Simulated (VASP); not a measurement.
# Gap, carriers and strain in HfS2, part 8 of 10

Wanted: where the band edges of HfS2 lie, how heavy the carriers are and how strain moves the gap. The start is a computed cell from the Materials Project.

VASP 6.6.1, plane waves and PAW; the level of theory is named at each step.

So far, least gap on mesh and path (eV): step 3 (bands on a dense mesh, PBE) 1.17; step 5 (bands with spin-orbit coupling, PBE, spin-orbit coupling) 1.11; step 8 (bands on the mesh of the strain series, PBE) 1.17; step 10 (bands of the strained cell, strain hydrostatic -0.5 %, PBE) 1.12; step 12 (bands of the strained cell, strain hydrostatic 0.5 %, PBE) 1.22.

**16. Bands of the strained cell, strain along x 0.5 %**

Level of this step: PBE; plane waves and PAW (Hf_pv, S) (VASP).

INCAR

```
SYSTEM = HfS2
PREC = Accurate
ENCUT = 400
EDIFF = 1E-06
NELM = 100
ISMEAR = 0
SIGMA = 0.02
LREAL = .FALSE.
ALGO = Normal
GGA = PE
NBANDS = 24
LASPH = .TRUE.
LORBIT = 11
LWAVE = .FALSE.
LCHARG = .FALSE.
KPAR = 4
ISIF = 2
```

POSCAR

```
HfS2
1.0
    3.6578623200      0.0000000000      0.0000000000
   -1.8289311600      3.1520420000      0.0000000000
    0.0000000000      0.0000000000      6.0555620000
Hf S
1 2
Direct
    0.0000000000      0.0000000000      0.0000000000
    0.6662968399      0.3325926797      0.7625660691
    0.3337031601      0.6674073203      0.2374339309
```

KPOINTS

```
Automatic mesh
0
Gamma
8 8 6
0 0 0
```

KPOINTS_OPT

```
Line mode
16
Line-mode
Reciprocal
  0.00000000   0.00000000   0.00000000 GAMMA
  0.66833745  -0.33416872   0.00000000 X

  0.66833745  -0.33416872   0.00000000 X
  0.50000000   0.00000000   0.00000000 S

  0.50000000   0.00000000   0.00000000 S
  0.50000000   0.00000000   0.50000000 R

  0.50000000   0.00000000   0.50000000 R
  0.66833745  -0.33416872   0.50000000 A

  0.66833745  -0.33416872   0.50000000 A
  0.00000000   0.00000000   0.50000000 Z

  0.00000000   0.00000000   0.50000000 Z
  0.00000000   0.00000000   0.00000000 GAMMA

  0.00000000   0.00000000   0.00000000 GAMMA
  0.00000000   0.50000000   0.00000000 Y

  0.00000000   0.50000000   0.00000000 Y
  0.33166255   0.33416872   0.00000000 X1

  0.33166255   0.33416872   0.00000000 X1
  0.33166255   0.33416872   0.50000000 A1

  0.33166255   0.33416872   0.50000000 A1
  0.00000000   0.50000000   0.50000000 T

  0.00000000   0.50000000   0.50000000 T
  0.00000000   0.50000000   0.00000000 Y

  0.00000000   0.00000000   0.50000000 Z
  0.00000000   0.50000000   0.50000000 T
```

Potentials, in the order of the species: Hf_pv and S (PBE family, release 64).

On the command line:

```bash
> mpirun -np 4 vasp_std
```

Output:

```text
[... set-up lines as in an earlier step ...]
 entering main loop
       N       E                     dE             d eps       ncg     rms          rms(c)
DAV:   1     0.787550309415E+02    0.78755E+02   -0.89344E+03  5496   0.659E+02
DAV:   2    -0.198917130362E+02   -0.98647E+02   -0.94444E+02  6936   0.178E+02
DAV:   3    -0.247102297778E+02   -0.48185E+01   -0.47970E+01  7280   0.335E+01
DAV:   4    -0.247685241184E+02   -0.58294E-01   -0.58286E-01  6720   0.437E+00
[...]
DAV:  12    -0.229104749287E+02   -0.10108E-04   -0.25369E-05  6776   0.233E-02    0.188E-02
DAV:  13    -0.229104783316E+02   -0.34029E-05   -0.56165E-06  7136   0.100E-02    0.575E-03
DAV:  14    -0.229104786993E+02   -0.36770E-06   -0.58960E-07  6024   0.373E-03
   1 F= -.22910479E+02 E0= -.22910479E+02  d E =-.110342E-25
 Start KPOINTS_OPT (optional k-point list driver)
k-point batch [1-114\192]
       N       E                     dE             ncg
DAV:   1    -0.110763942271E+05   -0.64943E+05     5480
DAV:   2    -0.218814741758E+05   -0.10805E+05     7056
DAV:   3    -0.223963113475E+05   -0.51484E+03     7152
DAV:   4    -0.224027794469E+05   -0.64681E+01     6824
DAV:   5    -0.224029015105E+05   -0.12206E+00     7464
DAV:   6    -0.224029045800E+05   -0.30695E-02     7088
DAV:   7    -0.224029046713E+05   -0.91338E-04     7432
DAV:   8    -0.224029046739E+05   -0.26038E-05     4944
DAV:   9    -0.224029046743E+05   -0.43441E-06     5336
k-point batch [115-192\192]
       N       E                     dE             ncg
DAV:   1     0.647321379222E+03   -0.57347E+05     3800
DAV:   2    -0.667855176783E+04   -0.73259E+04     4776
DAV:   3    -0.701565045708E+04   -0.33710E+03     4992
DAV:   4    -0.701984158261E+04   -0.41911E+01     4496
DAV:   5    -0.701992170336E+04   -0.80121E-01     5208
DAV:   6    -0.701992365924E+04   -0.19559E-02     4600
DAV:   7    -0.701992371717E+04   -0.57933E-04     5136
DAV:   8    -0.701992371876E+04   -0.15898E-05     3280
DAV:   9    -0.701992371904E+04   -0.27469E-06     3672
```

Wall time 62 s (4 MPI ranks of Intel Xeon Platinum 8488C (Sapphire Rapids), shared host); peak memory 1.2 GiB.

From OUTCAR (step 16):

```text
  Total       -0.1143004      0.1191135      0.4309430      0.0000000      0.0006726      0.0000000
  in kB       -2.6229174      2.7333649      9.8890965      0.0000000      0.0154348      0.0000000
  external PRESSURE =       3.3331813 kB  Pullay stress =       0.0000000 kB

 POSITION                                       TOTAL-FORCE (eV/Angst)
 -----------------------------------------------------------------------------------
      0.00000      0.00000      0.00000         0.000000     -0.000000      0.000000
      1.82893      1.04835      4.61777         0.000000      0.000698     -0.000585
     -0.00000      2.10370      1.43780        -0.000000     -0.000698      0.000585
 -----------------------------------------------------------------------------------
    total drift:                               -0.000000     -0.000000     -0.000000

  FREE ENERGIE OF THE ION-ELECTRON SYSTEM (eV)
  ---------------------------------------------------
  free  energy   TOTEN  =       -22.9104786993 eV

  energy  without entropy=      -22.9104786993  energy(sigma->0) =      -22.91047870

[... 2 parts as in an earlier step ...]

[... 1 further part left out ...]
[key lines of the parts left out:]
E-fermi :   2.9728
```

The run ends at a pressure of 0.33 GPa, with forces up to 9.1e-4 eV/Å.

**17. Strained cell, atoms relaxed**

Changes to INCAR since step 16:

```diff
@@ -10,3 +10,3 @@
 GGA = PE
-NBANDS = 24
+NBANDS = 17
 LASPH = .TRUE.
@@ -16,2 +16,5 @@
 KPAR = 4
+IBRION = 2
+NSW = 30
 ISIF = 2
+EDIFFG = -0.003
```

POSCAR

```
HfS2
1.0
    3.6396640000      0.0000000000      0.0000000000
   -1.8198320000      3.1362817900      0.0000000000
    0.0000000000      0.0000000000      6.0555620000
Hf S
1 2
Direct
    0.0000000000      0.0000000000      0.0000000000
    0.6666670000      0.3333330000      0.7618284402
    0.3333330000      0.6666670000      0.2381715598
```

KPOINTS is that of step 16.

On the command line:

```bash
> mpirun -np 4 vasp_std
```

Output:

```text
[... set-up lines as in an earlier step ...]
 entering main loop
       N       E                     dE             d eps       ncg     rms          rms(c)
DAV:   1     0.795047245867E+02    0.79505E+02   -0.95084E+03  3916   0.929E+02
DAV:   2    -0.202293957461E+02   -0.99734E+02   -0.97294E+02  5147   0.217E+02
DAV:   3    -0.246789029049E+02   -0.44495E+01   -0.44381E+01  5245   0.420E+01
DAV:   4    -0.247321671885E+02   -0.53264E-01   -0.53237E-01  5468   0.534E+00
[...]
DAV:  12    -0.229083025034E+02    0.17420E-06   -0.28863E-05  4939   0.293E-02    0.293E-02
DAV:  13    -0.229083053822E+02   -0.28788E-05   -0.66841E-06  4832   0.148E-02    0.963E-03
DAV:  14    -0.229083056265E+02   -0.24428E-06   -0.80763E-07  4013   0.576E-03
   1 F= -.22908306E+02 E0= -.22908306E+02  d E =-.229083E+02
[... from here on, the cycles between the ionic steps are left out ...]
   2 F= -.22908474E+02 E0= -.22908474E+02  d E =-.167941E-03
   3 F= -.22908511E+02 E0= -.22908511E+02  d E =-.205267E-03
   4 F= -.22908511E+02 E0= -.22908511E+02  d E =-.205169E-03
   5 F= -.22908514E+02 E0= -.22908514E+02  d E =-.346735E-05
   6 F= -.22908516E+02 E0= -.22908516E+02  d E =-.505076E-05
[...]
reached required accuracy - stopping structural energy minimisation
```

The job ended after 59 s (4 MPI ranks; peak memory 0.88 GiB).

From OUTCAR (step 17):

```text
  Total        0.2271154      0.4681651      0.4458385      0.0000000      0.0035959      0.0000000
  in kB        5.2641257     10.8512262     10.3337343      0.0000000      0.0833476      0.0000000
  external PRESSURE =       8.8163620 kB  Pullay stress =       0.0000000 kB

 POSITION                                       TOTAL-FORCE (eV/Angst)
 -----------------------------------------------------------------------------------
      0.00000      0.00000      0.00000        -0.000000      0.000000      0.000000
      1.81983      1.04304      4.60954        -0.000000      0.000412      0.000096
     -0.00000      2.09324      1.44602         0.000000     -0.000412     -0.000096
 -----------------------------------------------------------------------------------
    total drift:                                0.000000     -0.000000     -0.000000

  FREE ENERGIE OF THE ION-ELECTRON SYSTEM (eV)
  ---------------------------------------------------
  free  energy   TOTEN  =       -22.9085158461 eV

  energy  without entropy=      -22.9085158461  energy(sigma->0) =      -22.90851585

[... 2 parts as in an earlier step ...]

[... 2 further parts left out ...]
[key lines of the parts left out:]
E-fermi :   3.0854
```

**18. Bands of the strained cell**

Changes to INCAR since step 17:

```diff
@@ -10,3 +10,3 @@
 GGA = PE
-NBANDS = 17
+NBANDS = 24
 LASPH = .TRUE.
@@ -16,5 +16,2 @@
 KPAR = 4
-IBRION = 2
-NSW = 30
 ISIF = 2
-EDIFFG = -0.003
```

POSCAR

```
HfS2
1.0
    3.6396640000      0.0000000000      0.0000000000
   -1.8198320000      3.1362817900      0.0000000000
    0.0000000000      0.0000000000      6.0555620000
Hf S
1 2
Direct
    0.0000000000      0.0000000000      0.0000000000
    0.6662866025      0.3325722050      0.7612082595
    0.3337133975      0.6674277950      0.2387917405
```

KPOINTS is that of step 17.

KPOINTS_OPT

```
Line mode
16
Line-mode
Reciprocal
  0.00000000   0.00000000   0.00000000 GAMMA
  0.66834586  -0.33417293   0.00000000 X

  0.66834586  -0.33417293   0.00000000 X
  0.50000000   0.00000000   0.00000000 S

  0.50000000   0.00000000   0.00000000 S
  0.50000000   0.00000000   0.50000000 R

  0.50000000   0.00000000   0.50000000 R
  0.66834586  -0.33417293   0.50000000 A

  0.66834586  -0.33417293   0.50000000 A
  0.00000000   0.00000000   0.50000000 Z

  0.00000000   0.00000000   0.50000000 Z
  0.00000000   0.00000000   0.00000000 GAMMA

  0.00000000   0.00000000   0.00000000 GAMMA
  0.00000000   0.50000000   0.00000000 Y

  0.00000000   0.50000000   0.00000000 Y
  0.33165414   0.33417293   0.00000000 X1

  0.33165414   0.33417293   0.00000000 X1
  0.33165414   0.33417293   0.50000000 A1

  0.33165414   0.33417293   0.50000000 A1
  0.00000000   0.50000000   0.50000000 T

  0.00000000   0.50000000   0.50000000 T
  0.00000000   0.50000000   0.00000000 Y

  0.00000000   0.00000000   0.50000000 Z
  0.00000000   0.50000000   0.50000000 T
```

On the command line:

```bash
> mpirun -np 4 vasp_std
```

Output:

```text
[... set-up lines as in an earlier step ...]
 entering main loop
       N       E                     dE             d eps       ncg     rms          rms(c)
DAV:   1     0.797532133494E+02    0.79753E+02   -0.89396E+03  5488   0.661E+02
DAV:   2    -0.198818942061E+02   -0.99635E+02   -0.95357E+02  6792   0.180E+02
DAV:   3    -0.246780567912E+02   -0.47962E+01   -0.47750E+01  7336   0.337E+01
DAV:   4    -0.247351827518E+02   -0.57126E-01   -0.57118E-01  6568   0.434E+00
[...]
DAV:  12    -0.229085120808E+02   -0.86823E-05   -0.26144E-05  6792   0.237E-02    0.187E-02
DAV:  13    -0.229085153496E+02   -0.32688E-05   -0.58007E-06  7104   0.101E-02    0.548E-03
DAV:  14    -0.229085157409E+02   -0.39128E-06   -0.61663E-07  6032   0.375E-03
   1 F= -.22908516E+02 E0= -.22908516E+02  d E =-.541921E-22
 Start KPOINTS_OPT (optional k-point list driver)
k-point batch [1-114\192]
       N       E                     dE             ncg
DAV:   1    -0.107856902497E+05   -0.64183E+05     5480
DAV:   2    -0.216738836151E+05   -0.10888E+05     6904
DAV:   3    -0.221896671088E+05   -0.51578E+03     7192
DAV:   4    -0.221960881491E+05   -0.64210E+01     6664
DAV:   5    -0.221962089030E+05   -0.12075E+00     7480
DAV:   6    -0.221962119424E+05   -0.30394E-02     6920
DAV:   7    -0.221962120327E+05   -0.90348E-04     7520
DAV:   8    -0.221962120352E+05   -0.25080E-05     4704
DAV:   9    -0.221962120357E+05   -0.43861E-06     5352
k-point batch [115-192\192]
       N       E                     dE             ncg
DAV:   1     0.111719465576E+04   -0.57254E+05     3784
DAV:   2    -0.624390987338E+04   -0.73611E+04     4856
DAV:   3    -0.658184922282E+04   -0.33794E+03     4952
DAV:   4    -0.658600629234E+04   -0.41571E+01     4592
DAV:   5    -0.658608550139E+04   -0.79209E-01     5136
DAV:   6    -0.658608746544E+04   -0.19640E-02     4784
DAV:   7    -0.658608752319E+04   -0.57754E-04     5136
DAV:   8    -0.658608752477E+04   -0.15787E-05     3208
DAV:   9    -0.658608752504E+04   -0.27223E-06     3640
```

Wall time 66 s (4 MPI ranks); peak memory 1.2 GiB; 4.3 min of CPU time.

OUTCAR, selected parts (step 18):

```text
  Total        0.2297542      0.4666486      0.4479838      0.0000000      0.0010662      0.0000000
  in kB        5.3252883     10.8160750     10.3834587      0.0000000      0.0247131      0.0000000
  external PRESSURE =       8.8416074 kB  Pullay stress =       0.0000000 kB

 POSITION                                       TOTAL-FORCE (eV/Angst)
 -----------------------------------------------------------------------------------
      0.00000      0.00000      0.00000         0.000000      0.000000      0.000000
      1.81983      1.04304      4.60954        -0.000000      0.000624      0.000016
     -0.00000      2.09324      1.44602         0.000000     -0.000624     -0.000016
 -----------------------------------------------------------------------------------
    total drift:                                0.000000      0.000000     -0.000000

  FREE ENERGIE OF THE ION-ELECTRON SYSTEM (eV)
  ---------------------------------------------------
  free  energy   TOTEN  =       -22.9085157409 eV

  energy  without entropy=      -22.9085157409  energy(sigma->0) =      -22.90851574

[... 2 parts as in an earlier step ...]

[... 1 further part left out ...]
[key lines of the parts left out:]
E-fermi :   3.0416
```

The electronic bands at the labelled points (eV, zero at the valence-band top; v1 is the highest filled band, c1 the lowest empty one):

| point | v4 | v3 | v2 | v1 | c1 | c2 | c3 | c4 |
| --- | --- | --- | --- | --- | --- | --- | --- | --- |
| Γ | -2.65 | -0.06 | -0.03 | 0.00 | 2.03 | 2.07 | 2.65 | 5.52 |
| 0.47 of the way | -2.83 | -2.24 | -1.46 | -0.41 | 2.27 | 2.76 | 3.91 | 5.04 |
| X | -3.42 | -2.06 | -2.03 | -1.62 | 2.68 | 3.73 | 3.76 | 5.71 |
| 0.53 of the way | -2.38 | -2.24 | -2.07 | -1.60 | 2.12 | 3.84 | 3.93 | 5.73 |
| S | -2.40 | -2.38 | -1.78 | -1.19 | 1.29 | 4.09 | 4.17 | 6.32 |
| 0.47 of the way | -2.43 | -2.33 | -1.37 | -1.10 | 1.25 | 4.09 | 4.18 | 5.93 |
| R | -2.49 | -2.29 | -1.00 | -0.91 | 1.14 | 4.08 | 4.19 | 5.85 |
| 0.47 of the way | -2.41 | -2.37 | -1.75 | -1.15 | 1.87 | 3.88 | 3.94 | 5.59 |
| A | -3.57 | -2.04 | -1.78 | -1.76 | 2.84 | 3.42 | 3.44 | 6.25 |
| 0.53 of the way | -2.53 | -1.94 | -1.51 | -0.72 | 2.46 | 2.49 | 4.13 | 5.19 |
| Z | -2.63 | -1.64 | -0.12 | -0.10 | 2.00 | 2.04 | 2.93 | 5.84 |
| 0.53 of the way | -2.64 | -0.75 | -0.07 | -0.04 | 2.02 | 2.06 | 2.83 | 5.66 |
| Γ | -2.65 | -0.06 | -0.03 | 0.00 | 2.03 | 2.07 | 2.65 | 5.52 |
| 0.47 of the way | -2.44 | -2.39 | -0.92 | -0.31 | 1.74 | 3.18 | 3.43 | 5.40 |
| Y | -2.41 | -2.41 | -1.76 | -1.23 | 1.29 | 4.12 | 4.17 | 6.33 |
| 0.47 of the way | -2.39 | -2.24 | -2.09 | -1.60 | 2.10 | 3.87 | 3.94 | 5.73 |
| X1 | -3.42 | -2.06 | -2.03 | -1.62 | 2.68 | 3.73 | 3.76 | 5.71 |
| 0.47 of the way | -3.49 | -1.93 | -1.91 | -1.80 | 2.76 | 3.58 | 3.61 | 5.94 |
| A1 | -3.57 | -2.04 | -1.78 | -1.76 | 2.84 | 3.42 | 3.44 | 6.25 |
| 0.53 of the way | -2.41 | -2.39 | -1.77 | -1.14 | 1.86 | 3.91 | 3.94 | 5.59 |
| T | -2.53 | -2.29 | -1.04 | -0.90 | 1.15 | 4.11 | 4.20 | 5.83 |
| 0.47 of the way | -2.48 | -2.32 | -1.26 | -1.12 | 1.23 | 4.11 | 4.18 | 5.87 |
| Y | -2.41 | -2.41 | -1.76 | -1.23 | 1.29 | 4.12 | 4.17 | 6.33 |
| jump to Z | -2.63 | -1.64 | -0.12 | -0.10 | 2.00 | 2.04 | 2.93 | 5.84 |
| 0.47 of the way | -2.45 | -2.08 | -0.92 | -0.75 | 1.68 | 3.23 | 3.80 | 4.99 |
| T | -2.53 | -2.29 | -1.04 | -0.90 | 1.15 | 4.11 | 4.20 | 5.83 |

Of the projections kept (Hf, S), the largest for each band there; the rest of the weight can lie on other orbitals:

| point | v4 | v3 | v2 | v1 | c1 | c2 | c3 | c4 |
| --- | --- | --- | --- | --- | --- | --- | --- | --- |
| Γ | S 0.54 | S 0.98 | S 0.93 | S 0.93 | Hf 0.98 | Hf 0.98 | Hf 0.90 | S 0.57 |
| X | S 0.62 | S 0.73 | S 0.73 | S 0.77 | Hf 0.98 | Hf 0.78 | Hf 0.78 | Hf 0.88 |
| S | S 0.63 | S 0.59 | S 0.85 | S 0.82 | Hf 0.78 | Hf 0.99 | Hf 0.98 | Hf 0.88 |
| R | S 0.60 | S 0.66 | S 0.82 | S 0.85 | Hf 0.85 | Hf 1.00 | Hf 0.98 | Hf 0.60 |
| A | S 0.63 | S 0.77 | S 0.72 | S 0.72 | Hf 0.99 | Hf 0.83 | Hf 0.83 | Hf 0.83 |
| Z | S 0.53 | S 0.96 | S 0.94 | S 0.94 | Hf 0.98 | Hf 0.98 | Hf 0.81 | Hf 0.62 |

Between step 8 and this run (strain along y -0.5 %) the value for the least gap on mesh and path moves from 1.17 eV to 1.14 eV.

**19. Strained cell, atoms relaxed**

Changes to INCAR since step 18:

```diff
@@ -10,3 +10,3 @@
 GGA = PE
-NBANDS = 24
+NBANDS = 17
 LASPH = .TRUE.
@@ -16,2 +16,5 @@
 KPAR = 4
+IBRION = 2
+NSW = 30
 ISIF = 2
+EDIFFG = -0.003
```

POSCAR

```
HfS2
1.0
    3.6396640000      0.0000000000      0.0000000000
   -1.8198320000      3.1678022100      0.0000000000
    0.0000000000      0.0000000000      6.0555620000
Hf S
1 2
Direct
    0.0000000000      0.0000000000      0.0000000000
    0.6666670000      0.3333330000      0.7618284402
    0.3333330000      0.6666670000      0.2381715598
```

KPOINTS is that of step 18.

On the command line:

```bash
> mpirun -np 4 vasp_std
```

Output:

```text
[... set-up lines as in an earlier step ...]
 entering main loop
       N       E                     dE             d eps       ncg     rms          rms(c)
DAV:   1     0.779118865590E+02    0.77912E+02   -0.95646E+03  3940   0.929E+02
DAV:   2    -0.202442373616E+02   -0.98156E+02   -0.95819E+02  5060   0.216E+02
DAV:   3    -0.247160314171E+02   -0.44718E+01   -0.44598E+01  5256   0.419E+01
DAV:   4    -0.247714961074E+02   -0.55465E-01   -0.55433E-01  5392   0.541E+00
[...]
DAV:  12    -0.229101989245E+02   -0.19134E-05   -0.24910E-05  4981   0.271E-02    0.288E-02
DAV:  13    -0.229102017043E+02   -0.27798E-05   -0.68123E-06  4711   0.146E-02    0.880E-03
DAV:  14    -0.229102019310E+02   -0.22665E-06   -0.87039E-07  4022   0.599E-03
   1 F= -.22910202E+02 E0= -.22910202E+02  d E =-.229102E+02
[... from here on, the cycles between the ionic steps are left out ...]
   2 F= -.22910418E+02 E0= -.22910418E+02  d E =-.215893E-03
   3 F= -.22910469E+02 E0= -.22910469E+02  d E =-.267293E-03
   4 F= -.22910472E+02 E0= -.22910472E+02  d E =-.270291E-03
   5 F= -.22910472E+02 E0= -.22910472E+02  d E =-.270426E-03
   6 F= -.22910476E+02 E0= -.22910476E+02  d E =-.359366E-05
   7 F= -.22910477E+02 E0= -.22910477E+02  d E =-.504673E-05
[...]
reached required accuracy - stopping structural energy minimisation
```

The job ended after 63 s (4 MPI ranks; peak memory 0.9 GiB).

Parts of OUTCAR (step 19):

```text
  Total        0.1211923     -0.1187530      0.4284177      0.0000000     -0.0032931      0.0000000
  in kB        2.7810684     -2.7250934      9.8311470      0.0000000     -0.0755683      0.0000000
  external PRESSURE =       3.2957073 kB  Pullay stress =       0.0000000 kB

 POSITION                                       TOTAL-FORCE (eV/Angst)
 -----------------------------------------------------------------------------------
      0.00000      0.00000      0.00000        -0.000000      0.000000      0.000000
      1.81983      1.05825      4.61777         0.000000     -0.000472     -0.000541
     -0.00000      2.10955      1.43780        -0.000000      0.000472      0.000541
 -----------------------------------------------------------------------------------
    total drift:                                0.000000     -0.000000      0.000000

  FREE ENERGIE OF THE ION-ELECTRON SYSTEM (eV)
  ---------------------------------------------------
  free  energy   TOTEN  =       -22.9104774041 eV

  energy  without entropy=      -22.9104774041  energy(sigma->0) =      -22.91047740

[... 2 parts as in an earlier step ...]

[... 2 further parts left out ...]
[key lines of the parts left out:]
E-fermi :   2.9733
```

(Continued in part 9 of 10.)

[Lines on the potential files, build, host, timing and source positions are cut from VASP's logs without a mark.]

[Logs are printed without paths, hosts, clocks, repeated set-up lines and the standing remarks that a program may print on its own settings, such as how far it seeks lower states.]

[Hosts, paths, dates, database ids (printed as entryN), source tags and the programs' standing remarks are cut or masked in the printed files.]

[In band tables of VASP the shares of atoms and orbitals are scaled to a sum of 1 inside the atoms' spheres.]
